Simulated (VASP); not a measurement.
# KCuCl3 (Pm-3m) in VASP: single point with r2SCAN+D4

Aim: the single point of KCuCl3 with r2SCAN+D4.

All numbers are computed with VASP 6.6.1; they aren't measurements. Logs are shortened: lines on timing, memory, paths and dates and some standing lists are left out, and cuts for length are marked.

### 1 The cell of the first run

It takes space group Pm-3m (No. 221, cubic). Conventional cell: a = 4.798 Å, b = 4.798 Å, c = 4.798 Å, α = 90.00°, β = 90.00°, γ = 90.00°. K (site symmetry m-3m) has 12 Cl at 3.39 Å and 8 Cu at 4.16 Å within 4.5 Å. Within 3.2 Å of Cu (site symmetry m-3m) lie 6 Cl at 2.40 Å. Within 3.2 Å of Cl (site symmetry 4/mmm) lie 2 Cu at 2.40 Å.

### 2 Single point, r2SCAN+D4

POSCAR reads:

```
KCuCl3
1.0
    4.7980520000      0.0000000000      0.0000000000
    0.0000000000      4.7980520000      0.0000000000
    0.0000000000      0.0000000000      4.7980520000
K Cu Cl
1 1 3
Direct
    0.0000000000      0.0000000000      0.0000000000
    0.5000000000      0.5000000000      0.5000000000
    0.0000000000      0.5000000000      0.5000000000
    0.5000000000      0.0000000000      0.5000000000
    0.5000000000      0.5000000000      0.0000000000
```

INCAR.step1 reads:

```
ALGO     = Normal         # electronic algorithm
EDIFF    = 1E-4           # SCF threshold, eV
ENCUT    = 520            # plane-wave cutoff, eV
GGA      = PE             # functional
ISMEAR   = 0              # smearing method
LASPH    = True           # aspherical terms in the spheres
LCHARG   = False          # write CHGCAR
LREAL    = False          # projectors in reciprocal space
LWAVE    = True           # write WAVECAR
NBANDS   = 28             # bands
NELM     = 60             # most SCF steps
PREC     = Accurate       # precision mode
SIGMA    = 0.1            # smearing width, eV
```

INCAR.step2 reads:

```
ALGO     = Normal         # electronic algorithm
EDIFF    = 1E-7           # SCF threshold, eV
ENCUT    = 520            # plane-wave cutoff, eV
ISIF     = 2              # what is computed and relaxed
ISMEAR   = 0              # smearing method
ISTART   = 1            
IVDW     = 13             # dispersion correction
LASPH    = True           # aspherical terms in the spheres
LCHARG   = True           # write CHGCAR
LELF     = True           # ELF
LMIXTAU  = True         
LREAL    = False          # projectors in reciprocal space
LVHAR    = True         
LWAVE    = False          # write WAVECAR
METAGGA  = R2SCAN         # meta-GGA
NBANDS   = 28             # bands
NELM     = 60             # most SCF steps
PREC     = Accurate       # precision mode
SIGMA    = 0.1            # smearing width, eV
VDW_A1   = 0.51559235   
VDW_A2   = 5.77342911   
VDW_S6   = 1.0          
VDW_S8   = 0.6018749
```

KPOINTS reads:

```
k-points
0
Gamma
  6 6 6
```

Potentials or basis: VASP PAW PBE potentials, release 64 (K_sv, Cu, Cl).

Command:

```
cat potpaw_PBE.64/K_sv/POTCAR potpaw_PBE.64/Cu/POTCAR potpaw_PBE.64/Cl/POTCAR > POTCAR
cp INCAR.step1 INCAR
mpirun -np 1 vasp_std > vasp.out
cp INCAR.step2 INCAR
mpirun -np 1 vasp_std > vasp.out
```

OUTCAR:

```text
EDIFF = 1E-7
   ENCUT = 520
   ISIF = 2
   ISMEAR = 0
   ISTART = 1
   IVDW = 13
   LASPH = True
   LREAL = False
   METAGGA = R2SCAN
   NELM = 60
   PREC = Accurate

 ion  position               nearest neighbor table
   1  0.000  0.000  0.000-
   2  0.500  0.500  0.500-   3 2.40   4 2.40   5 2.40   5 2.40   4 2.40   3 2.40
   3  0.000  0.500  0.500-   2 2.40   2 2.40
   4  0.500  0.000  0.500-   2 2.40   2 2.40
   5  0.500  0.500  0.000-   2 2.40   2 2.40

  LATTYP: Found a simple cubic cell.
 ALAT       =     4.7980520000

  Lattice vectors:

 A1 = (   4.7980520000,   0.0000000000,   0.0000000000)
 A2 = (   0.0000000000,   4.7980520000,   0.0000000000)
 A3 = (   0.0000000000,   0.0000000000,   4.7980520000)

Analysis of symmetry for initial positions (statically):
=====================================================================
 Subroutine PRICEL returns:
 Original cell was already a primitive cell.

 Routine SETGRP: Setting up the symmetry group for a
 simple cubic supercell.

 Subroutine GETGRP returns: Found 48 space group operations
 (whereof 48 operations were pure point group operations)
 out of a pool of 48 trial point group operations.

The static configuration has the point symmetry O_h .

Analysis of symmetry for dynamics (positions and initial velocities):
=====================================================================
 Subroutine PRICEL returns:
 Original cell was already a primitive cell.

 Routine SETGRP: Setting up the symmetry group for a
 simple cubic supercell.

 Subroutine GETGRP returns: Found 48 space group operations
 (whereof 48 operations were pure point group operations)
 out of a pool of 48 trial point group operations.

The dynamic configuration has the point symmetry O_h .

 Subroutine INISYM returns: Found 48 space group operations
 (whereof 48 operations are pure point group operations),
 and found     1 'primitive' translations

----------------------------------------------------------------------------------------

                                     Primitive cell

  volume of cell :     110.4574

  direct lattice vectors                    reciprocal lattice vectors
     4.798052000  0.000000000  0.000000000     0.208417916  0.000000000  0.000000000
[... 86 lines left out ...]
   NELM   =     60;   NELMIN=  2; NELMDL=  0     # of ELM steps
   EDIFF  = 0.1E-06   stopping-criterion for ELM
   LREAL  =      F    real-space projection
   EDIFFG = 0.1E-05   stopping-criterion for IOM
   NSW    =      0    number of steps for IOM
   IBRION =     -1    ionic relax: 0-MD 1-quasi-New 2-CG
   NFREE  =      0    steps in history (QN), initial steepest desc. (CG)
   ISIF   =      2    stress and relaxation
   ISYM   =      2    0-nonsym 1-usesym 2-fastsym
   POTIM  = 0.5000    time-step for ionic-motion
   TEBEG  =    0.0;   TEEND  =   0.0 temperature during run
   PSTRESS=    0.0 pullay stress
   NELECT =      41.0000    total number of electrons
   NUPDOWN=      -1.0000    fix difference up-down
   EMIN   =  10.00;   EMAX   =-10.00  energy-range for DOS
   EFERMI =   0.00;   METHOD = LEGACY
   ISMEAR =     0;   SIGMA  =   0.10  broadening in eV -4-tet -1-fermi 0-gaus
   EFERMI_NEDOS =   21; number of points for ismear=-14 and -15
   IALGO  =     38    algorithm
   IMIX   =      4    mixing-type and parameters
     AMIX     =   0.40;   BMIX     =  1.00
     AMIX_MAG =   1.60;   BMIX_MAG =  1.00
  volume/ion in A,a.u.               =      22.09       149.08
  Fermi-wavevector in a.u.,A,eV,Ry     =   1.176534  2.223327 18.833625  1.384232
  Thomas-Fermi vector in A             =   2.312896
   LORBIT       =      0    0 simple, 1 ext, 2 COOP (PROOUT), +10 PAW based schemes
   METAGGA = R2SCAN    functional components
   LHFCALC =     F    Hartree Fock is set to
   AEXX    =    0.0000 exact exchange contribution
   IVDW    =    13    specifies the selected vdW correction
   LEPSILON=     F    determine dielectric tensor
   LRPA    =     F    only Hartree local field effects (RPA)
 non-spin polarized calculation
 Gauss-broadening in eV      SIGMA  =   0.10
  energy-cutoff  :      520.00
  volume of cell :      110.46
 maximum number of plane-waves:      3016
 NGX is ok and might be reduce to    36
   NGX = 17   NGY = 17   NGZ = 17

 number of electron      41.0000012 magnetization

 Free energy of the ion-electron system (eV)
  ---------------------------------------------------
  ext. energy  EPLUGINS =         0.00000000
  ---------------------------------------------------
  free energy    TOTEN  =       -41.61760714 eV

  energy without entropy =      -41.60213178  energy(sigma->0) =      -41.60986946

 E-fermi :   1.4862     XC(G=0):  -9.5468

 val. band max:        1.4844965082   @ k =   0.3333   0.3333   0.3333
 cond. band min:       1.5213019982   @ k =   0.3333   0.3333   0.1667
 fundamental gap:      0.0368054900
 Fermi energy:         1.4862309531

 k-point     1 :       0.0000    0.0000    0.0000
  band No.  band energies     occupation
      1     -28.3424      2.00000
      2     -14.2970      2.00000
      3     -13.1600      2.00000
      4     -13.1600      2.00000
      5     -11.0679      2.00000
      6     -11.0679      2.00000
[... 609 lines left out ...]
     27      10.8706      0.00000
     28      10.8706      0.00000

------------------------ aborting loop because EDIFF is reached ----------------------------------------

  DFT-D4 for vdW energy calculation

  Edisp (eV):   -0.38305

  FORCE on cell =-STRESS in cart. coord.  units (eV):
  Direction    XX          YY          ZZ          XY          YZ          ZX
  --------------------------------------------------------------------------------------
  -------------------------------------------------------------------------------------
  Total      -0.37679    -0.37679    -0.37679     0.00000    -0.00000     0.00000
  in kB      -5.46530    -5.46530    -5.46530     0.00000    -0.00000     0.00000
  external pressure =       -5.47 kB  Pullay stress =        0.00 kB

 VOLUME and BASIS-vectors are now :
 -----------------------------------------------------------------------------
  energy-cutoff  :      520.00
  volume of cell :      110.46
      direct lattice vectors                 reciprocal lattice vectors
     4.798052000  0.000000000  0.000000000     0.208417916  0.000000000  0.000000000
     0.000000000  4.798052000  0.000000000     0.000000000  0.208417916  0.000000000
     0.000000000  0.000000000  4.798052000     0.000000000  0.000000000  0.208417916

 POSITION                                       TOTAL-FORCE (eV/Angst)
 -----------------------------------------------------------------------------------
      0.00000      0.00000      0.00000         0.000000      0.000000      0.000000
      2.39903      2.39903      2.39903         0.000000      0.000000      0.000000
      0.00000      2.39903      2.39903         0.000000      0.000000      0.000000
      2.39903      0.00000      2.39903         0.000000      0.000000      0.000000
      2.39903      2.39903      0.00000         0.000000      0.000000      0.000000
 -----------------------------------------------------------------------------------
    total drift:                                0.000000      0.000000      0.000000

  FREE ENERGIE OF THE ION-ELECTRON SYSTEM (eV)
  ---------------------------------------------------
  free  energy   TOTEN  =       -42.0006599675 eV

  energy  without entropy=      -41.9851846101  energy(sigma->0) =      -41.99292229
```

Wall time 2.6 min (1 thread of Intel Xeon Platinum 8375C at 2.90GHz (Ice Lake), shared host); peak memory 0.25 GiB.

What came out:

* Free energy: -42.0007 eV
* Pressure: -0.5 GPa
* Band gap on the k mesh: zero (an odd number of electrons rules out a gap without spin polarisation)
* Dispersion energy per atom: -0.077 eV

Levels at points of the mesh, in eV from the Fermi level:
| k point | band 19 | band 20 | band 21 | band 22 | band 23 | band 24 |
| --- | --- | --- | --- | --- | --- | --- |
| (0.00, 0.00, 0.00) | -1.49 | -1.49 | -1.49 | 3.07 | 5.53 | 6.65 |
| (0.50, 0.00, 0.00) | -1.42 | -1.42 | -1.10 | 6.02 | 7.51 | 7.64 |
| (0.50, 0.50, 0.00) | -1.45 | -1.01 | 0.66 | 8.15 | 8.33 | 8.33 |
| (0.50, 0.50, 0.50) | -0.98 | 0.67 | 0.67 | 6.61 | 6.88 | 6.88 |

Caveat: the PAW data sets were made with another functional, which shifts forces and pressure a little; an odd number of electrons without spin polarisation forces a metal; a magnetic or distorted state may lie lower; semilocal functionals often make such compounds metallic where correlation or magnetic order opens a gap, which also shifts bond lengths. With open d or f shells a metallic result of r2SCAN can be an artefact of self-interaction; +U or a hybrid may open a gap.
